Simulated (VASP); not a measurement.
# Ti2Rh (I4/mmm) in VASP: single point with r2SCAN

Aim: the single point of Ti2Rh with r2SCAN.

Everything below comes from runs of VASP 6.6.1. Logs are shortened: lines on timing, memory, paths and dates and some standing lists are left out, and cuts for length are marked.

**1. The cell of the first run**

It takes space group I4/mmm (No. 139, tetragonal). The conventional cell has a = 3.049 Å, b = 3.049 Å, c = 9.809 Å, α = 90.00°, β = 90.00°, γ = 90.00°. Ti (site symmetry 4mm) has 5 Rh at 2.68 to 3.32 Å and 9 Ti at 2.77 to 3.17 Å within 3.5 Å. Rh (site symmetry 4/mmm) has 10 Ti at 2.68 to 3.32 Å and 4 Rh at 3.05 Å within 3.5 Å.

**2. Single point, r2SCAN**

Contents of POSCAR:

```
Ti2Rh
1.0
   -1.5247088913      1.5247088913      4.9043910045
    1.5247088913     -1.5247088913      4.9043910045
    1.5247088913      1.5247088913     -4.9043910045
Ti Rh
2 1
Direct
    0.6615799100      0.6615799100      0.0000000000
    0.3384200900      0.3384200900      0.0000000000
    0.0000000000      0.0000000000      0.0000000000
```

Contents of INCAR.step1:

```
SYSTEM = Ti2Rh
PREC     = Accurate       ! precision mode
ENCUT    = 520            ! plane-wave cutoff, eV
ISMEAR   = 0              ! smearing method
SIGMA    = 0.1            ! smearing width, eV
LREAL    = .False.        ! projectors in reciprocal space
LASPH    = .True.         ! aspherical terms in the spheres
NELM     = 80             ! most SCF steps
NBANDS   = 26             ! bands
GGA      = PE             ! functional
ALGO     = Normal         ! electronic algorithm
EDIFF    = 1E-4           ! SCF threshold, eV
LWAVE    = .True.         ! write WAVECAR
LCHARG   = .False.        ! write CHGCAR
```

Contents of INCAR.step2:

```
SYSTEM = Ti2Rh
PREC     = Accurate       ! precision mode
ENCUT    = 520            ! plane-wave cutoff, eV
EDIFF    = 1E-7           ! SCF threshold, eV
ISMEAR   = 0              ! smearing method
SIGMA    = 0.1            ! smearing width, eV
LREAL    = .False.        ! projectors in reciprocal space
LASPH    = .True.         ! aspherical terms in the spheres
NELM     = 80             ! most SCF steps
ALGO     = Normal         ! electronic algorithm
ISIF     = 2              ! what is computed and relaxed
LWAVE    = .False.        ! write WAVECAR
LCHARG   = .False.        ! write CHGCAR
METAGGA  = R2SCAN         ! meta-GGA
LMIXTAU  = .True.       
NBANDS   = 26             ! bands
ISTART   = 1
```

Contents of KPOINTS:

```
Automatic mesh
0
Gamma
  20 20 20
  0 0 0
```

Potentials or basis: VASP PAW PBE potentials, release 64 (Ti_sv, Rh_pv).

On the command line:

```bash
$ cat potpaw_PBE.64/Ti_sv/POTCAR potpaw_PBE.64/Rh_pv/POTCAR > POTCAR
$ cp INCAR.step1 INCAR
$ mpirun -np 1 vasp_std > vasp.out
$ cp INCAR.step2 INCAR
$ mpirun -np 1 vasp_std > vasp.out
```

OUTCAR:

```text
SYSTEM = Ti2Rh
   PREC = Accurate
   ENCUT = 520
   EDIFF = 1E-7
   ISMEAR = 0
   LREAL = .False.
   LASPH = .True.
   NELM = 80
   ISIF = 2
   METAGGA = R2SCAN
   ISTART = 1

 ion  position               nearest neighbor table
   1  0.662  0.662  0.000-   3 2.68   3 2.68   3 2.68   3 2.68   2 2.77   2 2.77   2 2.77   2 2.77

   2  0.338  0.338  0.000-   3 2.68   3 2.68   3 2.68   3 2.68   1 2.77   1 2.77   1 2.77   1 2.77

   3  0.000  0.000  0.000-   1 2.68   1 2.68   1 2.68   2 2.68   1 2.68   2 2.68   2 2.68   2 2.68

  LATTYP: Found a body centered tetragonal cell.
 ALAT       =     3.0494177826
 C/A-ratio  =     3.2166081227

  Lattice vectors:

 A1 = (  -1.5247088913,   1.5247088913,   4.9043910045)
 A2 = (   1.5247088913,  -1.5247088913,   4.9043910045)
 A3 = (   1.5247088913,   1.5247088913,  -4.9043910045)

Analysis of symmetry for initial positions (statically):
=====================================================================
 Subroutine PRICEL returns:
 Original cell was already a primitive cell.

 Routine SETGRP: Setting up the symmetry group for a
 body centered tetragonal supercell.

 Subroutine GETGRP returns: Found 16 space group operations
 (whereof 16 operations were pure point group operations)
 out of a pool of 16 trial point group operations.

The static configuration has the point symmetry D_4h.

Analysis of symmetry for dynamics (positions and initial velocities):
=====================================================================
 Subroutine PRICEL returns:
 Original cell was already a primitive cell.

 Routine SETGRP: Setting up the symmetry group for a
 body centered tetragonal supercell.

 Subroutine GETGRP returns: Found 16 space group operations
 (whereof 16 operations were pure point group operations)
 out of a pool of 16 trial point group operations.

The dynamic configuration has the point symmetry D_4h.

 Subroutine INISYM returns: Found 16 space group operations
 (whereof 16 operations are pure point group operations),
 and found     1 'primitive' translations

----------------------------------------------------------------------------------------

                                     Primitive cell
[... 86 lines left out ...]
   ICHARG =      0    charge: 1-file 2-atom 10-const
   ISPIN  =      1    spin polarized calculation?
   LNONCOLLINEAR =      F non collinear calculations
   LSORBIT =      F    spin-orbit coupling
   LASPH  =      T    aspherical Exc in radial PAW
   ENCUT  =  520.0 eV  38.22 Ry    6.18 a.u.   9.96  9.96  9.96*2*pi/ulx,y,z
   NELM   =     80;   NELMIN=  2; NELMDL=  0     # of ELM steps
   EDIFF  = 0.1E-06   stopping-criterion for ELM
   LREAL  =      F    real-space projection
   EDIFFG = 0.1E-05   stopping-criterion for IOM
   NSW    =      0    number of steps for IOM
   IBRION =     -1    ionic relax: 0-MD 1-quasi-New 2-CG
   NFREE  =      0    steps in history (QN), initial steepest desc. (CG)
   ISIF   =      2    stress and relaxation
   ISYM   =      2    0-nonsym 1-usesym 2-fastsym
   POTIM  = 0.5000    time-step for ionic-motion
   TEBEG  =    0.0;   TEEND  =   0.0 temperature during run
   PSTRESS=    0.0 pullay stress
   NELECT =      39.0000    total number of electrons
   NUPDOWN=      -1.0000    fix difference up-down
   EMIN   =  10.00;   EMAX   =-10.00  energy-range for DOS
   EFERMI =   0.00;   METHOD = LEGACY
   ISMEAR =     0;   SIGMA  =   0.10  broadening in eV -4-tet -1-fermi 0-gaus
   EFERMI_NEDOS =   21; number of points for ismear=-14 and -15
   IALGO  =     38    algorithm
   IMIX   =      4    mixing-type and parameters
     AMIX     =   0.40;   BMIX     =  1.00
     AMIX_MAG =   1.60;   BMIX_MAG =  1.00
  volume/ion in A,a.u.               =      15.20       102.59
  Fermi-wavevector in a.u.,A,eV,Ry     =   1.553901  2.936447 32.852747  2.414609
  Thomas-Fermi vector in A             =   2.658065
   LORBIT       =      0    0 simple, 1 ext, 2 COOP (PROOUT), +10 PAW based schemes
   METAGGA = R2SCAN    functional components
   LHFCALC =     F    Hartree Fock is set to
   AEXX    =    0.0000 exact exchange contribution
   IVDW    =     0    specifies the selected vdW correction
   LEPSILON=     F    determine dielectric tensor
   LRPA    =     F    only Hartree local field effects (RPA)
 non-spin polarized calculation
 Gauss-broadening in eV      SIGMA  =   0.10
  energy-cutoff  :      520.00
  volume of cell :       45.61
 maximum number of plane-waves:      1254
   NGX = 19   NGY = 19   NGZ = 19

 number of electron      39.0000001 magnetization

 Free energy of the ion-electron system (eV)
  ---------------------------------------------------
  ext. energy  EPLUGINS =         0.00000000
  ---------------------------------------------------
  free energy    TOTEN  =       -52.07483196 eV

  energy without entropy =      -52.06875668  energy(sigma->0) =      -52.07179432

 E-fermi :  10.0678     XC(G=0): -13.6018

 val. band max:       10.0673554424   @ k =   0.3000   0.1500   0.0000
 cond. band min:      10.0687236382   @ k =   0.2000   0.1000   0.0500
 fundamental gap:      0.0013681958
 Fermi energy:        10.0677937652

 k-point     1 :       0.0000    0.0000    0.0000
  band No.  band energies     occupation
      1     -49.0973      2.00000
      2     -48.9437      2.00000
      3     -38.2192      2.00000
      4     -38.1032      2.00000
      5     -38.1032      2.00000
      6     -24.4829      2.00000
[... 685 lines left out ...]
     25      12.1972      0.00000
     26      13.6118      0.00000

 [... further k-points ...]

------------------------ aborting loop because EDIFF is reached ----------------------------------------

  FORCE on cell =-STRESS in cart. coord.  units (eV):
  Direction    XX          YY          ZZ          XY          YZ          ZX
  --------------------------------------------------------------------------------------
  -------------------------------------------------------------------------------------
  Total        0.2021411      0.2021411      0.2151145      0.0000000      0.0000000      0.0000000
  in kB        7.1014370      7.1014370      7.5572062      0.0000000      0.0000000      0.0000000
  external PRESSURE =       7.2533601 kB  Pullay stress =       0.0000000 kB

 VOLUME and BASIS-vectors are now :
 -----------------------------------------------------------------------------
  energy-cutoff  :      520.00
  volume of cell :       45.61
      direct lattice vectors                 reciprocal lattice vectors
    -1.524708891  1.524708891  4.904391004     0.000000000  0.327931452  0.101949457
     1.524708891 -1.524708891  4.904391004     0.327931452  0.000000000  0.101949457
     1.524708891  1.524708891 -4.904391004     0.327931452  0.327931452  0.000000000

 POSITION                                       TOTAL-FORCE (eV/Angst)
 -----------------------------------------------------------------------------------
      0.00000      0.00000      6.48929         0.000000      0.000000      0.011424
      0.00000      0.00000      3.31949        -0.000000     -0.000000     -0.011424
      0.00000      0.00000      0.00000         0.000000      0.000000     -0.000000
 -----------------------------------------------------------------------------------
    total drift:                                0.000000      0.000000     -0.000000

  FREE ENERGIE OF THE ION-ELECTRON SYSTEM (eV)
  ---------------------------------------------------
  free  energy   TOTEN  =       -52.0748319566 eV

  energy  without entropy=      -52.0687566751  energy(sigma->0) =      -52.07179432
```

OUTCAR.step1:

```text
SYSTEM = Ti2Rh
   PREC = Accurate
   ENCUT = 520
   ISMEAR = 0
   LREAL = .False.
   LASPH = .True.
[... 923 lines left out ...]
      0.00000      0.00000      6.48929         0.000000      0.000000      0.120570
      0.00000      0.00000      3.31949        -0.000000     -0.000000     -0.120570
      0.00000      0.00000      0.00000        -0.000000     -0.000000      0.000000
 -----------------------------------------------------------------------------------
    total drift:                                0.000000      0.000000     -0.000000

  FREE ENERGIE OF THE ION-ELECTRON SYSTEM (eV)
  ---------------------------------------------------
  free  energy   TOTEN  =       -24.7936088280 eV

  energy  without entropy=      -24.7870982820  energy(sigma->0) =      -24.79035356
```

Wall time 2.2 h (1 thread of Oxide Virtual Turin-like, shared host); peak memory 0.77 GiB.

What came out:

```yaml
Free_energy: -52.0748 eV
Pressure: 0.7 GPa
Largest_force: 0.011 eV/Å
Band_gap_on_the_k_mesh: zero (an odd number of electrons rules out a gap without spin polarisation)
```

Forces in eV/Å, atoms in the order of the input:
```
Ti   0.000  0.000  0.011
Ti   0.000  0.000 -0.011
Rh   0.000  0.000  0.000
```

Levels at points of the mesh, in eV from the Fermi level:
```
           k point  band 16  band 17  band 18  band 19  band 20  band 21  band 22  band 23
(0.00, 0.00, 0.00)    -2.45    -2.45    -1.90    -1.61     1.52     1.52     1.67     1.75
(0.50, 0.00, 0.00)    -2.97    -2.76    -0.47    -0.40     0.62     0.65     0.84     1.33
(0.50, 0.50, 0.00)    -1.85    -1.48    -0.70    -0.54    -0.46     0.30     1.45     2.72
(0.50, 0.50, 0.50)    -2.52    -2.52    -1.85    -0.53     0.70     0.80     0.80     1.26
```

Caveat: the PAW data sets were made with another functional, which shifts forces and pressure a little.
